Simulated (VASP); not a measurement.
# What goes wrong when InBi is relaxed with a bad input, part 2 of 2

Aim: see how common mistakes in a VASP relaxation show up, on InBi. The starting structure is a measured crystal structure from the Crystallography Open Database. The first relaxation on each setting starts from this cell expanded by 3 % in volume.

VASP 6.6.1.

Results so far: reference 29.20 Å³ an atom; the cell held fixed (ISIF = 2) 30.77 Å³ an atom.

### 5. Relaxation with a cutoff far too low

Level of this step: PBEsol; plane waves and PAW (Bi_d, In_d) (VASP).

A slip made on purpose: a cutoff far too low. Against step 2 the input has PREC = Normal and ENCUT = 130 (also changed: NELM).

INCAR reads:

```
SYSTEM = InBi
PREC = Normal
ENCUT = 130
EDIFF = 1E-06
NELM = 60
ISMEAR = 1
SIGMA = 0.15
LREAL = .FALSE.
ALGO = Normal
GGA = PS
NBANDS = 34
LORBIT = 11
LWAVE = .FALSE.
LCHARG = .FALSE.
KPAR = 4
IBRION = 2
NSW = 50
ISIF = 3
EDIFFG = -0.004
```

POSCAR reads:

```
InBi
1.0
    5.0545576784      0.0000000000      0.0000000000
    0.0000000000      5.0545576784      0.0000000000
    0.0000000000      0.0000000000      4.8182406961
Bi In
2 2
Direct
    0.5000000000      0.0000000000      0.6070000000
    0.0000000000      0.5000000000      0.3930000000
    0.5000000000      0.5000000000      0.0000000000
    0.0000000000      0.0000000000      0.0000000000
```

KPOINTS reads:

```
Automatic mesh
0
Gamma
8 8 8
0 0 0
```

PAW data sets: Bi_d and In_d (PBE family, release 64).

Started as:

```sh
> mpirun -np 4 vasp_std
```

Output:

```text
[... set-up lines as in an earlier step ...]
 entering main loop
       N       E                     dE             d eps       ncg     rms          rms(c)
DAV:   1     0.275058516093E+03    0.27506E+03   -0.16138E+04  6924   0.552E+02
DAV:   2     0.578029390622E+02   -0.21726E+03   -0.21471E+03  5752   0.215E+02
DAV:   3     0.525510456608E+02   -0.52519E+01   -0.52035E+01  5542   0.319E+01
DAV:   4     0.525085583287E+02   -0.42487E-01   -0.42468E-01  5746   0.261E+00
[...]
DAV:  18     0.623596132474E+02    0.23435E-04   -0.61846E-05  5532   0.355E-02    0.385E-01
DAV:  19     0.623596165961E+02    0.33487E-05   -0.60433E-06  4300   0.107E-02    0.941E-02
DAV:  20     0.623596174644E+02    0.86826E-06   -0.40513E-07  2668   0.297E-03
   1 F= 0.62359617E+02 E0= 0.62359458E+02  d E =0.623596E+02
[...]
-----------------------------------------------------------------------------
|                                                                             |
|     EEEEEEE  RRRRRR   RRRRRR   OOOOOOO  RRRRRR      ###     ###     ###     |
[...]
|     E        R   R    R   R    O     O  R   R                               |
|     E        R    R   R    R   O     O  R    R      ###     ###     ###     |
|     EEEEEEE  R     R  R     R  OOOOOOO  R     R     ###     ###     ###     |
|                                                                             |
|     Orbital orthonormalization failed in the inversion of matrix            |
|     LAPACK: Routine ZPOTRF failed! kpoint: 1 spin: 1                        |
|                                                                             |
|     Possible solutions for this issue are:                                  |
|     - Please check whether the atoms are too close to each other.           |
|     - Decreasing POTIM might help during relaxations or MDs.                |
|     - Deleting CHGCAR or WAVECAR if incompatible with the structure.        |
|     - Try calculating without symmetrizing (ISYM = 0 or ISYM = -1).         |
|     - As last resort: using a different PAW for some of the atoms.          |
|                                                                             |
|       ---->  I REFUSE TO CONTINUE WITH THIS SICK JOB ... BYE!!! <----       |
|                                                                             |
 -----------------------------------------------------------------------------

1
1
1
1
```

Elapsed: 7.4 s, on 4 MPI ranks of Intel Xeon 6975P-C (Granite Rapids), shared host.

VASP stopped with this message: “Orbital orthonormalization failed in the inversion of matrix LAPACK: Routine ZPOTRF failed! kpoint: 1 spin: 1”.

### 6. Relaxation with too few electronic steps

A slip made on purpose: too few electronic steps. Against step 2 the input has NELM = 4 (also changed: NSW).

INCAR reads:

```
SYSTEM = InBi
PREC = Accurate
ENCUT = 450
EDIFF = 1E-06
NELM = 4
ISMEAR = 1
SIGMA = 0.15
LREAL = .FALSE.
ALGO = Normal
GGA = PS
NBANDS = 34
LORBIT = 11
LWAVE = .FALSE.
LCHARG = .FALSE.
KPAR = 4
IBRION = 2
NSW = 30
ISIF = 3
EDIFFG = -0.004
```

POSCAR is that of step 5.

KPOINTS is that of step 5.

Started as:

```sh
> mpirun -np 4 vasp_std
```

Output:

```text
[... set-up lines as in an earlier step ...]
 entering main loop
       N       E                     dE             d eps       ncg     rms          rms(c)
[... 4 cycles as in an earlier step ...]
 -----------------------------------------------------------------------------
|                                                                             |
|           W    W    AA    RRRRR   N    N  II  N    N   GGGG   !!!           |
|           W    W   A  A   R    R  NN   N  II  NN   N  G    G  !!!           |
|           W    W  A    A  R    R  N N  N  II  N N  N  G       !!!           |
|           W WW W  AAAAAA  RRRRR   N  N N  II  N  N N  G  GGG   !            |
|           WW  WW  A    A  R   R   N   NN  II  N   NN  G    G                |
|           W    W  A    A  R    R  N    N  II  N    N   GGGG   !!!           |
|                                                                             |
|     The electronic self-consistency was not achieved in the given           |
|     number of steps (NELM). The forces and other quantities evaluated       |
[...]
|     E        R   R    R   R    O     O  R   R                               |
|     E        R    R   R    R   O     O  R    R      ###     ###     ###     |
|     EEEEEEE  R     R  R     R  OOOOOOO  R     R     ###     ###     ###     |
|                                                                             |
|     Orbital orthonormalization failed in the inversion of matrix            |
|     LAPACK: Routine ZPOTRF failed! kpoint: 1 spin: 1                        |
|                                                                             |
|     Possible solutions for this issue are:                                  |
|     - Please check whether the atoms are too close to each other.           |
|     - Decreasing POTIM might help during relaxations or MDs.                |
|     - Deleting CHGCAR or WAVECAR if incompatible with the structure.        |
|     - Try calculating without symmetrizing (ISYM = 0 or ISYM = -1).         |
|     - As last resort: using a different PAW for some of the atoms.          |
|                                                                             |
|       ---->  I REFUSE TO CONTINUE WITH THIS SICK JOB ... BYE!!! <----       |
|                                                                             |
 -----------------------------------------------------------------------------

1
1
1
1
```

Elapsed: 3.4 min, on 4 MPI ranks.

VASP stopped with this message: “Orbital orthonormalization failed in the inversion of matrix LAPACK: Routine ZPOTRF failed! kpoint: 1 spin: 1”.

### 7. The runs compared

```tsv
run	ended	volume (Å³/atom)	change (%)	pressure left (GPa)	core minutes
reference	converged	29.201	-	0.01	10.2
the cell held fixed (ISIF = 2)	converged	30.775	5.39	-2.26	3.13
a smearing far too wide	cut off by time	-	-	-	26.9
a cutoff far too low	stopped by VASP	-	-	-	0.493
too few electronic steps	stopped by VASP	-	-	-	13.5
```

Core minutes are wall time times ranks, summed over the relaxations behind a row (those for a bulk modulus apart), on shared hosts.

### 8. Results

| Item | Value |
| --- | --- |
| volume of the reference | 29.20 Å³/atom |
| volume against the reference, the cell held fixed (ISIF = 2) | +5.39 % |
| run with a smearing far too wide | cut off by time |
| run with a cutoff far too low | stopped by VASP |
| run with too few electronic steps | stopped by VASP |

In words: VASP stopped by itself in the runs with a cutoff far too low and too few electronic steps. The run with a smearing far too wide was cut off by time, so it gives no result to compare. The log of the run with a smearing far too wide holds a warning that the highest band is occupied. Finished, but with signs in the output that stand out against the reference: the cell held fixed (ISIF = 2), with the volume kept at the input's, +5.4 % from the reference, a by +3.3 % and c by -1.2 % (signs: a stress of up to 2.7 GPa). The reference was restarted once and the runs with a slip weren't, so their cells may not have settled fully. Further runs on this material are not shown.

[Lines on the potential files, build, host, timing and source positions are cut from VASP's logs without a mark.]

[Logs are printed without paths, hosts, clocks, repeated set-up lines and the standing remarks that a program may print on its own settings, such as how far it seeks lower states.]

[Hosts, paths, dates, database ids (printed as entryN), source tags and the programs' standing remarks are cut or masked in the printed files.]
